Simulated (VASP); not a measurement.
# Na3BrO in VASP: further runs

The runs below take Na3BrO through single point, with PBEsol.

Everything below comes from runs of VASP 6.6.1. Logs are shortened: lines on timing, memory, paths and dates and some standing lists are left out, and cuts for length are marked.

## 1. The cell of the first run

The structure is cubic, space group Pm-3m (No. 221). The conventional cell has a = 4.533 Å, b = 4.533 Å, c = 4.533 Å, α = 90.00°, β = 90.00°, γ = 90.00°. Na (site symmetry 4/mmm) has 2 O at 2.27 Å within 3.0 Å. Within 4.2 Å of Br (site symmetry m-3m) lie 12 Na at 3.21 Å and 8 O at 3.93 Å. O (site symmetry m-3m) has 6 Na at 2.27 Å within 3.0 Å.

## 2. Single point, PBEsol

The input, INCAR:

```
ALGO = Normal
EDIFF = 1E-7
ENCUT = 520
GGA = PS
ISIF = 2
ISMEAR = 0
LASPH = T
LCHARG = F
LREAL = F
LWAVE = F
NBANDS = 25
NELM = 80
PREC = Accurate
SIGMA = 0.05
```

The input, KPOINTS:

```
k-points
0
Gamma
  4 4 4
```

The input, POSCAR:

```
Na3BrO
1.0
    4.5331300000      0.0000000000      0.0000000000
    0.0000000000      4.5331300000      0.0000000000
    0.0000000000      0.0000000000      4.5331300000
Na Br O
3 1 1
Direct
    0.0000000000      0.5000000000      0.5000000000
    0.5000000000      0.0000000000      0.5000000000
    0.5000000000      0.5000000000      0.0000000000
    0.0000000000      0.0000000000      0.0000000000
    0.5000000000      0.5000000000      0.5000000000
```

Potentials or basis: VASP PAW PBE potentials, release 64 (Na_pv, Br, O).

The run is started by

```sh
$ cat potpaw_PBE.64/Na_pv/POTCAR potpaw_PBE.64/Br/POTCAR potpaw_PBE.64/O/POTCAR > POTCAR
$ mpirun -np 1 vasp_std > vasp.out
```

OUTCAR:

```text
EDIFF = 1E-7
   ENCUT = 520
   GGA = PS
   ISIF = 2
   ISMEAR = 0
   LASPH = T
   LREAL = F
   NELM = 80
   PREC = Accurate

 ion  position               nearest neighbor table
   1  0.000  0.500  0.500-   5 2.27   5 2.27
   2  0.500  0.000  0.500-   5 2.27   5 2.27
   3  0.500  0.500  0.000-   5 2.27   5 2.27
   4  0.000  0.000  0.000-
   5  0.500  0.500  0.500-   1 2.27   2 2.27   3 2.27   3 2.27   2 2.27   1 2.27

  LATTYP: Found a simple cubic cell.
 ALAT       =     4.5331300000

  Lattice vectors:

 A1 = (   4.5331300000,   0.0000000000,   0.0000000000)
 A2 = (   0.0000000000,   4.5331300000,   0.0000000000)
 A3 = (   0.0000000000,   0.0000000000,   4.5331300000)

Analysis of symmetry for initial positions (statically):
=====================================================================
 Subroutine PRICEL returns:
 Original cell was already a primitive cell.

 Routine SETGRP: Setting up the symmetry group for a
 simple cubic supercell.

 Subroutine GETGRP returns: Found 48 space group operations
 (whereof 48 operations were pure point group operations)
 out of a pool of 48 trial point group operations.

The static configuration has the point symmetry O_h .

Analysis of symmetry for dynamics (positions and initial velocities):
=====================================================================
 Subroutine PRICEL returns:
 Original cell was already a primitive cell.

 Routine SETGRP: Setting up the symmetry group for a
 simple cubic supercell.

 Subroutine GETGRP returns: Found 48 space group operations
 (whereof 48 operations were pure point group operations)
 out of a pool of 48 trial point group operations.

The dynamic configuration has the point symmetry O_h .

 Subroutine INISYM returns: Found 48 space group operations
 (whereof 48 operations are pure point group operations),
 and found     1 'primitive' translations

----------------------------------------------------------------------------------------

                                     Primitive cell

  volume of cell :      93.1525

  direct lattice vectors                    reciprocal lattice vectors
     4.533130000  0.000000000  0.000000000     0.220598130  0.000000000  0.000000000
     0.000000000  4.533130000  0.000000000     0.000000000  0.220598130  0.000000000
     0.000000000  0.000000000  4.533130000     0.000000000  0.000000000  0.220598130

  length of vectors
     4.533130000  4.533130000  4.533130000     0.220598130  0.220598130  0.220598130

  position of ions in fractional coordinates (direct lattice)
     0.000000000  0.500000000  0.500000000
     0.500000000  0.000000000  0.500000000
     0.500000000  0.500000000  0.000000000
     0.000000000  0.000000000  0.000000000
     0.500000000  0.500000000  0.500000000

  ion indices of the primitive-cell ions
   primitive index   ion index
                 1           1
                 2           2
                 3           3
                 4           4
                 5           5

----------------------------------------------------------------------------------------

 KPOINTS: k-points

Automatic generation of k-mesh.
 Grid dimensions read from file:
 generate k-points for:    4    4    4

 Generating k-lattice:

  Cartesian coordinates                     Fractional coordinates (reciprocal lattice)
     0.055149532  0.000000000  0.000000000     0.250000000  0.000000000  0.000000000
     0.000000000  0.055149532  0.000000000     0.000000000  0.250000000  0.000000000
     0.000000000  0.000000000  0.055149532     0.000000000  0.000000000  0.250000000

  Length of vectors
     0.055149532  0.055149532  0.055149532

  Shift w.r.t. Gamma in fractional coordinates (k-lattice)
     0.000000000  0.000000000  0.000000000

 Subroutine IBZKPT returns following result:
 ===========================================

 Found     10 irreducible k-points:

 Following reciprocal coordinates:
            Coordinates               Weight
  0.000000  0.000000  0.000000      1.000000
  0.250000  0.000000  0.000000      6.000000
  0.500000  0.000000  0.000000      3.000000
  0.250000  0.250000  0.000000     12.000000
  0.500000  0.250000  0.000000     12.000000
  0.500000  0.500000  0.000000      3.000000
  0.250000  0.250000  0.250000      8.000000
  0.500000  0.250000  0.250000     12.000000
  0.500000  0.500000  0.250000      6.000000
  0.500000  0.500000  0.500000      1.000000
   k-points           NKPTS =     10   k-points in BZ     NKDIM =     10   number of bands    NBANDS=     25
   number of dos      NEDOS =    301   number of ions     NIONS =      5
   total plane-waves  NPLWV =  46656
   dimension x,y,z NGX =    36 NGY =   36 NGZ =   36
   dimension x,y,z NGXF=    72 NGYF=   72 NGZF=   72
   ions per type =               3   1   1
   NGX,Y,Z   is equivalent  to a cutoff of  13.20, 13.20, 13.20 a.u.
   NGXF,Y,Z  is equivalent  to a cutoff of  26.40, 26.40, 26.40 a.u.
 SYSTEM =  unknown system
   PREC   = accura    normal or accurate (medium, high low for compatibility)
   ISTART =      0    job   : 0-new  1-cont  2-samecut
   ICHARG =      2    charge: 1-file 2-atom 10-const
   ISPIN  =      1    spin polarized calculation?
   LNONCOLLINEAR =      F non collinear calculations
   LSORBIT =      F    spin-orbit coupling
   LASPH  =      T    aspherical Exc in radial PAW
   ENCUT  =  520.0 eV  38.22 Ry    6.18 a.u.   8.43  8.43  8.43*2*pi/ulx,y,z
   NELM   =     80;   NELMIN=  2; NELMDL= -5     # of ELM steps
   EDIFF  = 0.1E-06   stopping-criterion for ELM
   LREAL  =      F    real-space projection
   EDIFFG = 0.1E-05   stopping-criterion for IOM
   NSW    =      0    number of steps for IOM
   IBRION =     -1    ionic relax: 0-MD 1-quasi-New 2-CG
   NFREE  =      0    steps in history (QN), initial steepest desc. (CG)
   ISIF   =      2    stress and relaxation
   ISYM   =      2    0-nonsym 1-usesym 2-fastsym
   POTIM  = 0.5000    time-step for ionic-motion
   TEBEG  =    0.0;   TEEND  =   0.0 temperature during run
   PSTRESS=    0.0 pullay stress
   NELECT =      34.0000    total number of electrons
   NUPDOWN=      -1.0000    fix difference up-down
   EMIN   =  10.00;   EMAX   =-10.00  energy-range for DOS
   EFERMI =   0.00;   METHOD = LEGACY
   ISMEAR =     0;   SIGMA  =   0.05  broadening in eV -4-tet -1-fermi 0-gaus
   EFERMI_NEDOS =   21; number of points for ismear=-14 and -15
   IALGO  =     38    algorithm
   IMIX   =      4    mixing-type and parameters
     AMIX     =   0.40;   BMIX     =  1.00
     AMIX_MAG =   1.60;   BMIX_MAG =  1.00
  volume/ion in A,a.u.               =      18.63       125.72
  Fermi-wavevector in a.u.,A,eV,Ry     =   1.169956  2.210897 18.623623  1.368798
  Thomas-Fermi vector in A             =   2.306422
   LORBIT       =      0    0 simple, 1 ext, 2 COOP (PROOUT), +10 PAW based schemes
   GGA     = PS    functional components
   LHFCALC =     F    Hartree Fock is set to
   AEXX    =    0.0000 exact exchange contribution
   IVDW    =     0    specifies the selected vdW correction
   LEPSILON=     F    determine dielectric tensor
   LRPA    =     F    only Hartree local field effects (RPA)
 non-spin polarized calculation
 Gauss-broadening in eV      SIGMA  =   0.05
  energy-cutoff  :      520.00
  volume of cell :       93.15
 maximum number of plane-waves:      2522
 NGX is ok and might be reduce to    36
   NGX = 17   NGY = 17   NGZ = 17

 number of electron      33.9999941 magnetization

 Free energy of the ion-electron system (eV)
  ---------------------------------------------------
  ext. energy  EPLUGINS =         0.00000000
  ---------------------------------------------------
  free energy    TOTEN  =       -18.17818796 eV

  energy without entropy =      -18.17818796  energy(sigma->0) =      -18.17818796

 E-fermi :   1.2878     XC(G=0):  -8.6741

 val. band max:        0.9669515257   @ k =   0.0000   0.0000   0.0000
 cond. band min:       2.9019510226   @ k =   0.0000   0.0000   0.0000
 fundamental gap:      1.9349994969
 Fermi energy:         1.2877840016

 k-point     1 :       0.0000    0.0000    0.0000
  band No.  band energies     occupation
      1     -21.1289      2.00000
      2     -21.1289      2.00000
      3     -21.1289      2.00000
      4     -21.0929      2.00000
      5     -21.0929      2.00000
      6     -21.0929      2.00000
[... 17 lines left out ...]
     24      11.0485      0.00000
     25      11.0485      0.00000

 k-point     2 :       0.2500    0.0000    0.0000
  band No.  band energies     occupation
      1     -21.1258      2.00000
      2     -21.1221      2.00000
      3     -21.1221      2.00000
      4     -21.0962      2.00000
      5     -21.0962      2.00000
      6     -21.0942      2.00000
[... 17 lines left out ...]
     24      10.3571      0.00000
     25      11.0183      0.00000

 k-point     3 :       0.5000    0.0000    0.0000
  band No.  band energies     occupation
      1     -21.1216      2.00000
      2     -21.1109      2.00000
      3     -21.1109      2.00000
      4     -21.1036      2.00000
      5     -21.1036      2.00000
      6     -21.0954      2.00000
[... 17 lines left out ...]
     24      10.8111      0.00000
     25      10.8111      0.00000

 k-point     4 :       0.2500    0.2500    0.0000
  band No.  band energies     occupation
      1     -21.1387      2.00000
      2     -21.1164      2.00000
      3     -21.1123      2.00000
      4     -21.1054      2.00000
      5     -21.0980      2.00000
      6     -21.0787      2.00000
[... 17 lines left out ...]
     24      10.2302      0.00000
     25      11.2319      0.00000
[... 85 lines left out ...]
 k-point     8 :       0.5000    0.2500    0.2500
  band No.  band energies     occupation
      1     -21.1461      2.00000
      2     -21.1379      2.00000
      3     -21.1323      2.00000
      4     -21.0820      2.00000
      5     -21.0733      2.00000
      6     -21.0678      2.00000
[... 17 lines left out ...]
     24      11.9519      0.00000
     25      12.0349      0.00000

 k-point     9 :       0.5000    0.5000    0.2500
  band No.  band energies     occupation
      1     -21.1573      2.00000
      2     -21.1407      2.00000
      3     -21.1407      2.00000
      4     -21.0705      2.00000
      5     -21.0705      2.00000
      6     -21.0567      2.00000
[... 17 lines left out ...]
     24      11.2917      0.00000
     25      11.8709      0.00000

 k-point    10 :       0.5000    0.5000    0.5000
  band No.  band energies     occupation
      1     -21.1558      2.00000
      2     -21.1558      2.00000
      3     -21.1558      2.00000
      4     -21.0803      2.00000
      5     -21.0566      2.00000
      6     -21.0566      2.00000
[... 17 lines left out ...]
     24      10.0137      0.00000
     25      11.0944      0.00000

------------------------ aborting loop because EDIFF is reached ----------------------------------------

  FORCE on cell =-STRESS in cart. coord.  units (eV):
  Direction    XX          YY          ZZ          XY          YZ          ZX
  --------------------------------------------------------------------------------------
  -------------------------------------------------------------------------------------
  Total        0.2077434      0.2077434      0.2077434     -0.0000000     -0.0000000      0.0000000
  in kB        3.5730847      3.5730847      3.5730847     -0.0000000     -0.0000000      0.0000000
  external PRESSURE =       3.5730847 kB  Pullay stress =       0.0000000 kB

 VOLUME and BASIS-vectors are now :
 -----------------------------------------------------------------------------
  energy-cutoff  :      520.00
  volume of cell :       93.15
      direct lattice vectors                 reciprocal lattice vectors
     4.533130000  0.000000000  0.000000000     0.220598130  0.000000000  0.000000000
     0.000000000  4.533130000  0.000000000     0.000000000  0.220598130  0.000000000
     0.000000000  0.000000000  4.533130000     0.000000000  0.000000000  0.220598130

 POSITION                                       TOTAL-FORCE (eV/Angst)
 -----------------------------------------------------------------------------------
      0.00000      2.26656      2.26656         0.000000      0.000000      0.000000
      2.26656      0.00000      2.26656         0.000000      0.000000      0.000000
      2.26656      2.26656      0.00000         0.000000      0.000000      0.000000
      0.00000      0.00000      0.00000         0.000000      0.000000      0.000000
      2.26656      2.26656      2.26656         0.000000      0.000000      0.000000
 -----------------------------------------------------------------------------------
    total drift:                                0.000000      0.000000      0.000000

  FREE ENERGIE OF THE ION-ELECTRON SYSTEM (eV)
  ---------------------------------------------------
  free  energy   TOTEN  =       -18.1781879600 eV

  energy  without entropy=      -18.1781879600  energy(sigma->0) =      -18.17818796
```

It took 34 s on 1 thread of Intel Xeon Platinum 8488C (Sapphire Rapids), shared host; peak memory 0.19 GiB.

What came out:

| Quantity | Value |
| --- | --- |
| Free energy | -18.1782 eV |
| Pressure | 0.4 GPa |
| Band gap on the k mesh | 1.94 eV, direct |

Caveat: the PAW data sets were made with another functional, which shifts forces and pressure a little. A hybrid or GW would open this gap; PBEsol tends to underestimate it.

## 3. Single point, PBEsol

This run uses another cell than the first one, of 18.26 Å³/atom, 0.980 times its volume.

The input, INCAR:

```
PREC = Accurate
ENCUT = 520
EDIFF = 1E-6
ISMEAR = 0
SIGMA = 0.05
LREAL = False
LASPH = True
NELM = 60
ALGO = Normal
ISIF = 2
LWAVE = False
LCHARG = False
GGA = PS
NBANDS = 25
```

The input, KPOINTS:

```
Automatic mesh
0
Gamma
  4 4 4
```

Edit POSCAR of step 2 so:

```diff
@@ -4,3 +4,3 @@
     0.0000000000      4.5331300000      0.0000000000
-    0.0000000000      0.0000000000      4.5331300000
+    0.0000000000      0.0000000000      4.4424674000
 Na Br O
```

Potentials or basis: VASP PAW PBE potentials, release 64 (Na_pv, Br, O).

The run is started by

```sh
$ cat potpaw_PBE.64/Na_pv/POTCAR potpaw_PBE.64/Br/POTCAR potpaw_PBE.64/O/POTCAR > POTCAR
$ mpirun -np 1 vasp_std > vasp.out
```

It took 52 s on 1 thread of Intel Xeon Platinum 8488C (Sapphire Rapids), shared host; peak memory 0.21 GiB.

Results (log left out):

```yaml
Free_energy: -18.1643 eV
Pressure: 1.1 GPa
Band_gap_on_the_k_mesh: 1.97 eV, direct
```

Stress tensor (GPa, compression positive):
```
0.71 0.00 0.00
0.00 0.71 0.00
0.00 0.00 1.97
```

Levels at points of the mesh, in eV from the valence-band top:
```tsv
k point	band 13	band 14	band 15	band 16	band 17	band 18	band 19	band 20	band 21	band 22
(0.00, 0.00, 0.00)	-2.80	-2.72	-0.03	-0.03	0.00	1.97	4.78	4.89	8.92	9.10
(0.50, 0.00, 0.00)	-2.67	-2.61	-0.84	-0.22	-0.17	4.25	5.48	5.93	7.78	7.94
(0.50, 0.50, 0.00)	-3.63	-2.55	-0.29	-0.29	-0.13	4.54	4.60	7.40	7.40	7.66
(0.00, 0.00, 0.50)	-2.66	-2.66	-0.85	-0.22	-0.22	4.25	5.46	6.05	7.75	7.75
(0.50, 0.00, 0.50)	-3.60	-2.60	-0.32	-0.31	-0.17	4.48	4.60	7.19	7.23	7.67
(0.50, 0.50, 0.50)	-3.28	-3.28	-0.76	-0.75	-0.75	6.02	6.02	6.05	7.90	7.90
```

Caveat: the PAW data sets were made with another functional, which shifts forces and pressure a little.
